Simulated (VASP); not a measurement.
# Relaxed cell of ScAs: a test of cutoff and mesh, part 2 of 2

How far does the relaxed cell of ScAs depend on cutoff and k mesh? The starting structure is a measured crystal structure from the Crystallography Open Database.

VASP 6.6.1.

Results so far: reference 19.89 Å³ an atom; a cutoff of 220 eV 19.52 Å³ an atom; a 4×4×4 mesh 19.95 Å³ an atom.

### 5. Relaxation with a cutoff of 380 eV

Level of this step: PBEsol; plane waves and PAW (As, Sc_sv) (VASP).

Against step 2 the input has ENCUT = 380.

File INCAR:

```
SYSTEM = ScAs
PREC = Accurate
ENCUT = 380
EDIFF = 1E-06
NELM = 100
ISMEAR = 0
SIGMA = 0.03
LREAL = .FALSE.
ALGO = Normal
GGA = PS
NBANDS = 14
LORBIT = 11
LWAVE = .FALSE.
LCHARG = .FALSE.
KPAR = 2
IBRION = 2
NSW = 50
ISIF = 3
EDIFFG = -0.01
```

File POSCAR:

```
ScAs
1.0
    0.0000000000      2.7320000000      2.7320000000
    2.7320000000      0.0000000000      2.7320000000
    2.7320000000      2.7320000000      0.0000000000
As Sc
1 1
Direct
    0.5000000000      0.5000000000      0.5000000000
    0.0000000000      0.0000000000      0.0000000000
```

File KPOINTS:

```
Automatic mesh
0
Gamma
8 8 8
0 0 0
```

Potentials, in the order of the species: As and Sc_sv (PBE family, release 64).

Command:

```sh
$ mpirun -np 2 vasp_std
```

The program printed:

```text
[... set-up lines as in an earlier step ...]
 entering main loop
       N       E                     dE             d eps       ncg     rms          rms(c)
DAV:   1     0.907006017617E+02    0.90701E+02   -0.59457E+03   828   0.877E+02
DAV:   2    -0.118540456268E+02   -0.10255E+03   -0.98831E+02   830   0.301E+02
DAV:   3    -0.163864715695E+02   -0.45324E+01   -0.43918E+01  1246   0.620E+01
DAV:   4    -0.164823582300E+02   -0.95887E-01   -0.95859E-01   932   0.801E+00
[...]
DAV:  10    -0.145271816012E+02   -0.17974E-03   -0.61925E-04  1226   0.378E-01    0.129E-01
DAV:  11    -0.145270057650E+02    0.17584E-03   -0.26255E-04  1190   0.290E-01    0.203E-02
DAV:  12    -0.145270058715E+02   -0.10659E-06   -0.61773E-06   826   0.189E-02
   1 F= -.14527006E+02 E0= -.14526808E+02  d E =-.145270E+02
[...]
N       E                     dE             d eps       ncg     rms          rms(c)
DAV:   1    -0.147423965161E+02   -0.21539E+00   -0.56447E+00   926   0.348E+01    0.346E+00
[...]
DAV:   6    -0.145305400254E+02   -0.10627E-05   -0.99610E-06  1090   0.419E-02    0.795E-03
DAV:   7    -0.145305394334E+02    0.59196E-06   -0.59071E-07   502   0.107E-02
   2 F= -.14530539E+02 E0= -.14530339E+02  d E =-.353356E-02
 trial-energy change:   -0.003534  1 .order   -0.003697   -0.026960    0.019567
 step:   0.5743(harm=  0.5795)  dis= 0.00000  next Energy=   -14.534717 (dE=-0.771E-02)
[...]
N       E                     dE             d eps       ncg     rms          rms(c)
DAV:   1    -0.145744705917E+02   -0.43931E-01   -0.10524E+00   940   0.150E+01    0.152E+00
DAV:   2    -0.145397483097E+02    0.34722E-01   -0.70145E-02  1050   0.498E+00    0.392E-01
DAV:   3    -0.145355357235E+02    0.42126E-02   -0.65537E-03   866   0.574E-01    0.188E-01
DAV:   4    -0.145346534564E+02    0.88227E-03   -0.35436E-03  1282   0.569E-01    0.969E-02
DAV:   5    -0.145346385458E+02    0.14911E-04   -0.59575E-05  1160   0.738E-02    0.409E-02
DAV:   6    -0.145346324863E+02    0.60595E-05   -0.17171E-05   960   0.412E-02    0.411E-03
DAV:   7    -0.145346324772E+02    0.90779E-08   -0.51726E-07   514   0.992E-03
   3 F= -.14534632E+02 E0= -.14534434E+02  d E =-.762661E-02
[...]
reached required accuracy - stopping structural energy minimisation
```

The job ended after 18 s (2 MPI ranks of AMD EPYC 7R43, shared host; peak memory 0.24 GiB).

OUTCAR, selected parts (step 5):

```text
  Total       -0.0084246     -0.0084246     -0.0084246     -0.0000000     -0.0000000      0.0000000
  in kB       -0.3395100     -0.3395100     -0.3395100     -0.0000000     -0.0000000      0.0000000
  external PRESSURE =      -0.3395100 kB  Pullay stress =       0.0000000 kB

 POSITION                                       TOTAL-FORCE (eV/Angst)
 -----------------------------------------------------------------------------------
      2.70890      2.70890      2.70890        -0.000000      0.000000      0.000000
      0.00000      0.00000      0.00000         0.000000     -0.000000     -0.000000
 -----------------------------------------------------------------------------------
    total drift:                               -0.000000      0.000000      0.000000

  FREE ENERGIE OF THE ION-ELECTRON SYSTEM (eV)
  ---------------------------------------------------
  free  energy   TOTEN  =       -14.5346324772 eV

  energy  without entropy=      -14.5342357602  energy(sigma->0) =      -14.53443412

[... 2 parts as in an earlier step ...]

[... 2 further parts left out ...]
[key lines of the parts left out:]
E-fermi :   4.9742
```

With a cutoff of 380 eV the cell ends at 19.878 Å³ an atom, -0.06 % from the reference.

### 6. Relaxation with a 10×10×10 mesh

Against step 2 the input has a 10×10×10 mesh.

INCAR: that of step 5 with these lines changed.

```diff
@@ -2,3 +2,3 @@
 PREC = Accurate
-ENCUT = 380
+ENCUT = 450
 EDIFF = 1E-06
```

POSCAR is that of step 5.

File KPOINTS:

```
Automatic mesh
0
Gamma
10 10 10
0 0 0
```

Command:

```sh
$ mpirun -np 2 vasp_std
```

The program printed:

```text
[... set-up lines as in an earlier step ...]
 entering main loop
       N       E                     dE             d eps       ncg     rms          rms(c)
DAV:   1     0.101264818360E+03    0.10126E+03   -0.66073E+03  1332   0.101E+03
DAV:   2    -0.112388359355E+02   -0.11250E+03   -0.10816E+03  1328   0.316E+02
DAV:   3    -0.163692749387E+02   -0.51304E+01   -0.49847E+01  2036   0.658E+01
DAV:   4    -0.164845430611E+02   -0.11527E+00   -0.11517E+00  1564   0.851E+00
[...]
DAV:  12    -0.145269523999E+02   -0.27844E-05   -0.19381E-05  1982   0.667E-02    0.184E-02
DAV:  13    -0.145269482188E+02    0.41811E-05   -0.10543E-05  2008   0.585E-02    0.929E-04
DAV:  14    -0.145269482171E+02    0.17060E-08   -0.23118E-07   676   0.545E-03
   1 F= -.14526948E+02 E0= -.14526620E+02  d E =-.145269E+02
[...]
N       E                     dE             d eps       ncg     rms          rms(c)
DAV:   1    -0.147315086111E+02   -0.20456E+00   -0.53365E+00  1502   0.340E+01    0.335E+00
[...]
DAV:   6    -0.145318026986E+02    0.11040E-04   -0.46722E-05  1866   0.113E-01    0.929E-03
DAV:   7    -0.145318017579E+02    0.94071E-06   -0.33912E-06  1696   0.310E-02
   2 F= -.14531802E+02 E0= -.14531584E+02  d E =-.485354E-02
 trial-energy change:   -0.004854  1 .order   -0.004475   -0.025437    0.016487
 step:   0.6195(harm=  0.6067)  dis= 0.00000  next Energy=   -14.534917 (dE=-0.797E-02)
[...]
N       E                     dE             d eps       ncg     rms          rms(c)
DAV:   1    -0.145649040342E+02   -0.33101E-01   -0.79356E-01  1528   0.131E+01    0.132E+00
DAV:   2    -0.145388150042E+02    0.26089E-01   -0.52356E-02  1718   0.430E+00    0.344E-01
DAV:   3    -0.145355797958E+02    0.32352E-02   -0.50324E-03  1370   0.511E-01    0.162E-01
DAV:   4    -0.145349495713E+02    0.63022E-03   -0.24596E-03  2092   0.500E-01    0.847E-02
DAV:   5    -0.145349375957E+02    0.11976E-04   -0.41133E-05  1802   0.625E-02    0.305E-02
DAV:   6    -0.145349333332E+02    0.42625E-05   -0.11478E-05  1556   0.327E-02    0.310E-03
DAV:   7    -0.145349334197E+02   -0.86442E-07   -0.42408E-07   778   0.760E-03
   3 F= -.14534933E+02 E0= -.14534660E+02  d E =-.798520E-02
[...]
reached required accuracy - stopping structural energy minimisation
```

Wall time 28 s (2 MPI ranks); peak memory 0.28 GiB.

From OUTCAR (step 6):

```text
  Total       -0.0009904     -0.0009904     -0.0009904      0.0000000      0.0000000      0.0000000
  in kB       -0.0399615     -0.0399615     -0.0399615      0.0000000      0.0000000      0.0000000
  external PRESSURE =      -0.0399615 kB  Pullay stress =       0.0000000 kB

 POSITION                                       TOTAL-FORCE (eV/Angst)
 -----------------------------------------------------------------------------------
      2.70780      2.70780      2.70780        -0.000000     -0.000000     -0.000000
      0.00000      0.00000      0.00000         0.000000      0.000000      0.000000
 -----------------------------------------------------------------------------------
    total drift:                               -0.000000      0.000000      0.000000

  FREE ENERGIE OF THE ION-ELECTRON SYSTEM (eV)
  ---------------------------------------------------
  free  energy   TOTEN  =       -14.5349334197 eV

  energy  without entropy=      -14.5343865625  energy(sigma->0) =      -14.53465999

[... 1 part as in an earlier step ...]

[... 3 further parts left out ...]
[key lines of the parts left out:]
E-fermi :   5.0734
```

With a 10×10×10 mesh the cell ends at 19.854 Å³ an atom, -0.18 % from the reference.

### 7. Comparison

```csv
run,volume (Å³/atom),change (%),pressure left (GPa),core minutes
reference,19.89,-,-0.03,0.607
a cutoff of 220 eV,19.525,-1.84,-0.01,0.487
a 4×4×4 mesh,19.948,0.29,-0.01,0.267
a cutoff of 380 eV,19.878,-0.06,-0.03,0.587
a 10×10×10 mesh,19.854,-0.18,0.0,0.933
```

Core minutes are wall time times ranks, summed over the relaxations behind a row (those for a bulk modulus apart), on shared hosts.

### 8. Results

```yaml
volume_of_the_reference: 19.89 Å³/atom
volume_against_the_reference_a_cutoff_of_220_ev: -1.84 %
volume_against_the_reference_a_4x4x4_mesh: +0.29 %
volume_against_the_reference_a_cutoff_of_380_ev: -0.06 %
volume_against_the_reference_a_10x10x10_mesh: -0.18 %
```

What this shows: The volume moves most with a cutoff of 220 eV: -1.84 % against the reference (450 eV, 8×8×8 mesh). On finer settings it changes by -0.18 % with a 10×10×10 mesh. The relaxations stop with up to 0.03 GPa left, which at a bulk modulus of 50 GPa, to name a scale, is 0.07 % of the volume. That understates it: a restart alone still moved the volume by up to 0.5 %. A cell that shrinks at the lower cutoff is the usual mark of Pulay stress, the error that a plane-wave basis makes when it is kept while the volume changes. Further runs on this material are not shown.

[Lines on the potential files, build, host, timing and source positions are cut from VASP's logs without a mark.]

[Logs are printed without paths, hosts, clocks, repeated set-up lines and the standing remarks that a program may print on its own settings, such as how far it seeks lower states.]

[Hosts, paths, dates, database ids (printed as entryN), source tags and the programs' standing remarks are cut or masked in the printed files.]
